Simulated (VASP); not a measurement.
# Zr3Au (Pm-3n) in VASP: a series of runs

Runs on Zr3Au. Level: r2SCAN. Tasks: single point.

All numbers are computed with VASP 6.6.1; they aren't measurements. Logs are shortened: lines on timing, memory, paths and dates and some standing lists are left out, and cuts for length are marked.

### Step 1. The cell of the first run

It takes space group Pm-3n (No. 223, cubic). Conventional cell: a = 5.509 Å, b = 5.509 Å, c = 5.509 Å, α = 90.00°, β = 90.00°, γ = 90.00°. Zr (site symmetry -4m2) has 10 Zr at 2.75 to 3.37 Å and 4 Au at 3.08 Å within 3.6 Å. Au (site symmetry m-3) has 12 Zr at 3.08 Å within 4.1 Å.

### Step 2. Single point, r2SCAN

The input, POSCAR:

```
Zr3Au
1.0
    5.5090766300      0.0000000000      0.0000000000
    0.0000000000      5.5090766300      0.0000000000
    0.0000000000      0.0000000000      5.5090766300
Zr Au
6 2
Direct
    0.2500000000      0.0000000000      0.5000000000
    0.5000000000      0.7500000000      0.0000000000
    0.7500000000      0.0000000000      0.5000000000
    0.5000000000      0.2500000000      0.0000000000
    0.0000000000      0.5000000000      0.7500000000
    0.0000000000      0.5000000000      0.2500000000
    0.0000000000      0.0000000000      0.0000000000
    0.5000000000      0.5000000000      0.5000000000
```

The input, INCAR.step1:

```
SYSTEM = Zr3Au
PREC     = Accurate       ! precision mode
ENCUT    = 520            ! plane-wave cutoff, eV
ISMEAR   = -1             ! smearing method
SIGMA    = 0.1            ! smearing width, eV
LREAL    = .FALSE.        ! projectors in reciprocal space
LASPH    = .TRUE.         ! aspherical terms in the spheres
NELM     = 60             ! most SCF steps
NBANDS   = 57             ! bands
GGA      = PE             ! functional
ALGO     = Normal         ! electronic algorithm
EDIFF    = 1E-4           ! SCF threshold, eV
LWAVE    = .TRUE.         ! write WAVECAR
LCHARG   = .FALSE.        ! write CHGCAR
```

The input, INCAR.step2:

```
SYSTEM = Zr3Au
PREC     = Accurate       ! precision mode
ENCUT    = 520            ! plane-wave cutoff, eV
EDIFF    = 1E-7           ! SCF threshold, eV
ISMEAR   = -1             ! smearing method
SIGMA    = 0.1            ! smearing width, eV
LREAL    = .FALSE.        ! projectors in reciprocal space
LASPH    = .TRUE.         ! aspherical terms in the spheres
NELM     = 60             ! most SCF steps
ALGO     = Normal         ! electronic algorithm
ISIF     = 2              ! what is computed and relaxed
LWAVE    = .FALSE.        ! write WAVECAR
LCHARG   = .FALSE.        ! write CHGCAR
METAGGA  = R2SCAN         ! meta-GGA
LMIXTAU  = .TRUE.       
NBANDS   = 57             ! bands
ISTART   = 1
```

The input, KPOINTS:

```
Automatic mesh
0
G
  6 6 6
  0 0 0
```

Potentials or basis: VASP PAW PBE potentials, release 64 (Zr_sv, Au).

Command:

```
$ cat potpaw_PBE.64/Zr_sv/POTCAR potpaw_PBE.64/Au/POTCAR > POTCAR
$ cp INCAR.step1 INCAR
$ mpirun -np 1 vasp_std > vasp.out
$ cp INCAR.step2 INCAR
$ mpirun -np 1 vasp_std > vasp.out
```

OUTCAR:

```text
SYSTEM = Zr3Au
   PREC = Accurate
   ENCUT = 520
   EDIFF = 1E-7
   ISMEAR = -1
   LREAL = .FALSE.
   LASPH = .TRUE.
   NELM = 60
   ISIF = 2
   METAGGA = R2SCAN
   ISTART = 1

 ion  position               nearest neighbor table
   1  0.250  0.000  0.500-   3 2.75   3 2.75   8 3.08   7 3.08   8 3.08   7 3.08   4 3.37   2 3.37
                             4 3.37   5 3.37   5 3.37   6 3.37   6 3.37   2 3.37
   2  0.500  0.750  0.000-   4 2.75   4 2.75   8 3.08   8 3.08   7 3.08   7 3.08   1 3.37   1 3.37
                             3 3.37   5 3.37   6 3.37   5 3.37   6 3.37   3 3.37
   3  0.750  0.000  0.500-   1 2.75   1 2.75   8 3.08   7 3.08   8 3.08   7 3.08   4 3.37   2 3.37
                             4 3.37   5 3.37   5 3.37   6 3.37   6 3.37   2 3.37
   4  0.500  0.250  0.000-   2 2.75   2 2.75   8 3.08   8 3.08   7 3.08   7 3.08   3 3.37   1 3.37
                             3 3.37   5 3.37   6 3.37   5 3.37   6 3.37   1 3.37
   5  0.000  0.500  0.750-   6 2.75   6 2.75   8 3.08   7 3.08   7 3.08   8 3.08   3 3.37   4 3.37
                             1 3.37   3 3.37   1 3.37   2 3.37   4 3.37   2 3.37
   6  0.000  0.500  0.250-   5 2.75   5 2.75   8 3.08   7 3.08   7 3.08   8 3.08   3 3.37   4 3.37
                             1 3.37   3 3.37   1 3.37   2 3.37   4 3.37   2 3.37
   7  0.000  0.000  0.000-   1 3.08   2 3.08   3 3.08   4 3.08   5 3.08   6 3.08   1 3.08   3 3.08
                             5 3.08   6 3.08   2 3.08   4 3.08
   8  0.500  0.500  0.500-   1 3.08   2 3.08   3 3.08   4 3.08   5 3.08   6 3.08   2 3.08   4 3.08
                             1 3.08   3 3.08   5 3.08   6 3.08

  LATTYP: Found a simple cubic cell.
 ALAT       =     5.5090766300

  Lattice vectors:

 A1 = (   5.5090766300,   0.0000000000,   0.0000000000)
 A2 = (   0.0000000000,   5.5090766300,   0.0000000000)
 A3 = (   0.0000000000,   0.0000000000,   5.5090766300)

Analysis of symmetry for initial positions (statically):
=====================================================================
 Subroutine PRICEL returns:
 Original cell was already a primitive cell.

 Routine SETGRP: Setting up the symmetry group for a
 simple cubic supercell.

 Subroutine GETGRP returns: Found 48 space group operations
 (whereof 24 operations were pure point group operations)
 out of a pool of 48 trial point group operations.

The static configuration has the point symmetry T_h .
 The point group associated with its full space group is O_h .

Analysis of symmetry for dynamics (positions and initial velocities):
=====================================================================
 Subroutine PRICEL returns:
 Original cell was already a primitive cell.

 Routine SETGRP: Setting up the symmetry group for a
 simple cubic supercell.

 Subroutine GETGRP returns: Found 48 space group operations
 (whereof 24 operations were pure point group operations)
 out of a pool of 48 trial point group operations.

The dynamic configuration has the point symmetry T_h .
 The point group associated with its full space group is O_h .

 Subroutine INISYM returns: Found 48 space group operations
 (whereof 24 operations are pure point group operations),
 and found     1 'primitive' translations

----------------------------------------------------------------------------------------

                                     Primitive cell

  volume of cell :     167.2001

  direct lattice vectors                    reciprocal lattice vectors
     5.509076630  0.000000000  0.000000000     0.181518622  0.000000000  0.000000000
     0.000000000  5.509076630  0.000000000     0.000000000  0.181518622  0.000000000
     0.000000000  0.000000000  5.509076630     0.000000000  0.000000000  0.181518622

  length of vectors
     5.509076630  5.509076630  5.509076630     0.181518622  0.181518622  0.181518622

  position of ions in fractional coordinates (direct lattice)
     0.250000000  0.000000000  0.500000000
     0.500000000  0.750000000  0.000000000
     0.750000000  0.000000000  0.500000000
     0.500000000  0.250000000  0.000000000
     0.000000000  0.500000000  0.750000000
     0.000000000  0.500000000  0.250000000
     0.000000000  0.000000000  0.000000000
     0.500000000  0.500000000  0.500000000

  ion indices of the primitive-cell ions
   primitive index   ion index
                 1           1
                 2           2
                 3           3
                 4           4
                 5           5
                 6           6
                 7           7
                 8           8

----------------------------------------------------------------------------------------

 KPOINTS: Automatic mesh

Automatic generation of k-mesh.
 Grid dimensions read from file:
 generate k-points for:    6    6    6

 Generating k-lattice:

  Cartesian coordinates                     Fractional coordinates (reciprocal lattice)
     0.030253104  0.000000000  0.000000000     0.166666667  0.000000000  0.000000000
     0.000000000  0.030253104  0.000000000     0.000000000  0.166666667  0.000000000
     0.000000000  0.000000000  0.030253104     0.000000000  0.000000000  0.166666667

  Length of vectors
     0.030253104  0.030253104  0.030253104

  Shift w.r.t. Gamma in fractional coordinates (k-lattice)
     0.000000000  0.000000000  0.000000000

 Subroutine IBZKPT returns following result:
 ===========================================

 Found     20 irreducible k-points:

 Following reciprocal coordinates:
            Coordinates               Weight
  0.000000  0.000000  0.000000      1.000000
  0.166667  0.000000  0.000000      6.000000
  0.333333  0.000000  0.000000      6.000000
  0.500000  0.000000  0.000000      3.000000
  0.166667  0.166667  0.000000     12.000000
  0.333333  0.166667  0.000000     24.000000
[... 12 lines left out ...]
  0.500000  0.500000  0.333333      6.000000
  0.500000  0.500000  0.500000      1.000000
   k-points           NKPTS =     20   k-points in BZ     NKDIM =     20   number of bands    NBANDS=     57
   number of dos      NEDOS =    301   number of ions     NIONS =      8
   total plane-waves  NPLWV =  74088
   dimension x,y,z NGX =    42 NGY =   42 NGZ =   42
   dimension x,y,z NGXF=    84 NGYF=   84 NGZF=   84
   ions per type =               6   2
   NGX,Y,Z   is equivalent  to a cutoff of  12.67, 12.67, 12.67 a.u.
   NGXF,Y,Z  is equivalent  to a cutoff of  25.35, 25.35, 25.35 a.u.
 SYSTEM =  Zr3Au
   PREC   = accura    normal or accurate (medium, high low for compatibility)
   ISTART =      1    job   : 0-new  1-cont  2-samecut
   ICHARG =      0    charge: 1-file 2-atom 10-const
   ISPIN  =      1    spin polarized calculation?
   LNONCOLLINEAR =      F non collinear calculations
   LSORBIT =      F    spin-orbit coupling
   LASPH  =      T    aspherical Exc in radial PAW
   ENCUT  =  520.0 eV  38.22 Ry    6.18 a.u.  10.24 10.24 10.24*2*pi/ulx,y,z
   NELM   =     60;   NELMIN=  2; NELMDL=  0     # of ELM steps
   EDIFF  = 0.1E-06   stopping-criterion for ELM
   LREAL  =      F    real-space projection
   EDIFFG = 0.1E-05   stopping-criterion for IOM
   NSW    =      0    number of steps for IOM
   IBRION =     -1    ionic relax: 0-MD 1-quasi-New 2-CG
   NFREE  =      0    steps in history (QN), initial steepest desc. (CG)
   ISIF   =      2    stress and relaxation
   ISYM   =      2    0-nonsym 1-usesym 2-fastsym
   POTIM  = 0.5000    time-step for ionic-motion
   TEBEG  =    0.0;   TEEND  =   0.0 temperature during run
   PSTRESS=    0.0 pullay stress
   NELECT =      94.0000    total number of electrons
   NUPDOWN=      -1.0000    fix difference up-down
   EMIN   =  10.00;   EMAX   =-10.00  energy-range for DOS
   EFERMI =   0.00;   METHOD = LEGACY
   ISMEAR =    -1;   SIGMA  =   0.10  broadening in eV -4-tet -1-fermi 0-gaus
   EFERMI_NEDOS =   21; number of points for ismear=-14 and -15
   IALGO  =     38    algorithm
   IMIX   =      4    mixing-type and parameters
     AMIX     =   0.40;   BMIX     =  1.00
     AMIX_MAG =   1.60;   BMIX_MAG =  1.00
  volume/ion in A,a.u.               =      20.90       141.04
  Fermi-wavevector in a.u.,A,eV,Ry     =   1.351155  2.553313 24.839081  1.825621
  Thomas-Fermi vector in A             =   2.478601
   LORBIT       =      0    0 simple, 1 ext, 2 COOP (PROOUT), +10 PAW based schemes
   METAGGA = R2SCAN    functional components
   LHFCALC =     F    Hartree Fock is set to
   AEXX    =    0.0000 exact exchange contribution
   IVDW    =     0    specifies the selected vdW correction
   LEPSILON=     F    determine dielectric tensor
   LRPA    =     F    only Hartree local field effects (RPA)
 non-spin polarized calculation
  energy-cutoff  :      520.00
  volume of cell :      167.20
 maximum number of plane-waves:      4632
 NGX is ok and might be reduce to    42
   NGX = 21   NGY = 21   NGZ = 21

 number of electron      94.0000010 magnetization

 Free energy of the ion-electron system (eV)
  ---------------------------------------------------
  ext. energy  EPLUGINS =         0.00000000
  ---------------------------------------------------
  free energy    TOTEN  =      -240.89272536 eV

  energy without entropy =     -240.65747452  energy(sigma->0) =     -240.77509994

 E-fermi :   9.3366     XC(G=0): -12.5343

 val. band max:        9.3286430794   @ k =   0.5000   0.3333   0.3333
 cond. band min:       9.3422462416   @ k =   0.5000   0.0000   0.0000
 fundamental gap:      0.0136031622
 Fermi energy:         9.3365707715

 k-point     1 :       0.0000    0.0000    0.0000
  band No.  band energies     occupation
      1     -40.9667      2.00000
      2     -40.8848      2.00000
      3     -40.8848      2.00000
      4     -40.6485      2.00000
      5     -40.6485      2.00000
      6     -40.6485      2.00000
[... 49 lines left out ...]
     56      12.9624      0.00000
     57      12.9624      0.00000

 k-point     2 :       0.1667    0.0000    0.0000
  band No.  band energies     occupation
      1     -40.9579      2.00000
      2     -40.8889      2.00000
      3     -40.8728      2.00000
      4     -40.6662      2.00000
      5     -40.6485      2.00000
      6     -40.6485      2.00000
[... 49 lines left out ...]
     56      12.9389      0.00000
     57      13.0332      0.00000

 k-point     3 :       0.3333    0.0000    0.0000
  band No.  band energies     occupation
      1     -40.9382      2.00000
      2     -40.9004      2.00000
      3     -40.8352      2.00000
      4     -40.7139      2.00000
      5     -40.6485      2.00000
      6     -40.6485      2.00000
[... 954 lines left out ...]
      1     -40.8476      2.00000
      2     -40.7962      2.00000
      3     -40.7824      2.00000
      4     -40.7824      2.00000
      5     -40.7684      2.00000
      6     -40.7160      2.00000
[... 49 lines left out ...]
     56      11.4726      0.00000
     57      11.7115      0.00000

 k-point    20 :       0.5000    0.5000    0.5000
  band No.  band energies     occupation
      1     -40.7823      2.00000
      2     -40.7823      2.00000
      3     -40.7823      2.00000
      4     -40.7823      2.00000
      5     -40.7823      2.00000
      6     -40.7823      2.00000
[... 49 lines left out ...]
     56      11.4763      0.00000
     57      11.4763      0.00000

------------------------ aborting loop because EDIFF is reached ----------------------------------------

  FORCE on cell =-STRESS in cart. coord.  units (eV):
  Direction    XX          YY          ZZ          XY          YZ          ZX
  --------------------------------------------------------------------------------------
  -------------------------------------------------------------------------------------
  Total       -0.0271554     -0.0271554     -0.0271554      0.0000000     -0.0000000     -0.0000000
  in kB       -0.2602138     -0.2602138     -0.2602138      0.0000000     -0.0000000     -0.0000000
  external PRESSURE =      -0.2602138 kB  Pullay stress =       0.0000000 kB

 VOLUME and BASIS-vectors are now :
 -----------------------------------------------------------------------------
  energy-cutoff  :      520.00
  volume of cell :      167.20
      direct lattice vectors                 reciprocal lattice vectors
     5.509076630  0.000000000  0.000000000     0.181518622  0.000000000  0.000000000
     0.000000000  5.509076630  0.000000000     0.000000000  0.181518622  0.000000000
     0.000000000  0.000000000  5.509076630     0.000000000  0.000000000  0.181518622

 POSITION                                       TOTAL-FORCE (eV/Angst)
 -----------------------------------------------------------------------------------
      1.37727      0.00000      2.75454        -0.000000     -0.000000      0.000000
      2.75454      4.13181      0.00000         0.000000      0.000000     -0.000000
      4.13181      0.00000      2.75454         0.000000     -0.000000     -0.000000
      2.75454      1.37727      0.00000        -0.000000     -0.000000      0.000000
      0.00000      2.75454      4.13181        -0.000000      0.000000      0.000000
      0.00000      2.75454      1.37727        -0.000000     -0.000000     -0.000000
      0.00000      0.00000      0.00000        -0.000000      0.000000      0.000000
      2.75454      2.75454      2.75454        -0.000000      0.000000      0.000000
 -----------------------------------------------------------------------------------
    total drift:                                0.000000     -0.000000     -0.000000

  FREE ENERGIE OF THE ION-ELECTRON SYSTEM (eV)
  ---------------------------------------------------
  free  energy   TOTEN  =      -240.8927253624 eV

  energy  without entropy=     -240.6574745231  energy(sigma->0) =     -240.77509994
```

Wall time 5.9 min (1 thread of AMD EPYC 9R45 (Zen 5), shared host); peak memory 0.35 GiB.

Results:

- Free energy: -240.8927 eV
- Pressure: 0.0 GPa
- Band gap on the k mesh: zero (bands 47 and 48 overlap by 1.05 eV)

Caveat: the PAW data sets were made with another functional, which shifts forces and pressure a little; spin-orbit coupling is left out, which moves the levels of the heavy elements.

(Part 1 of 2 ends here.)

The gap in the log of VASP goes by the Fermi energy; the results here count the filled bands.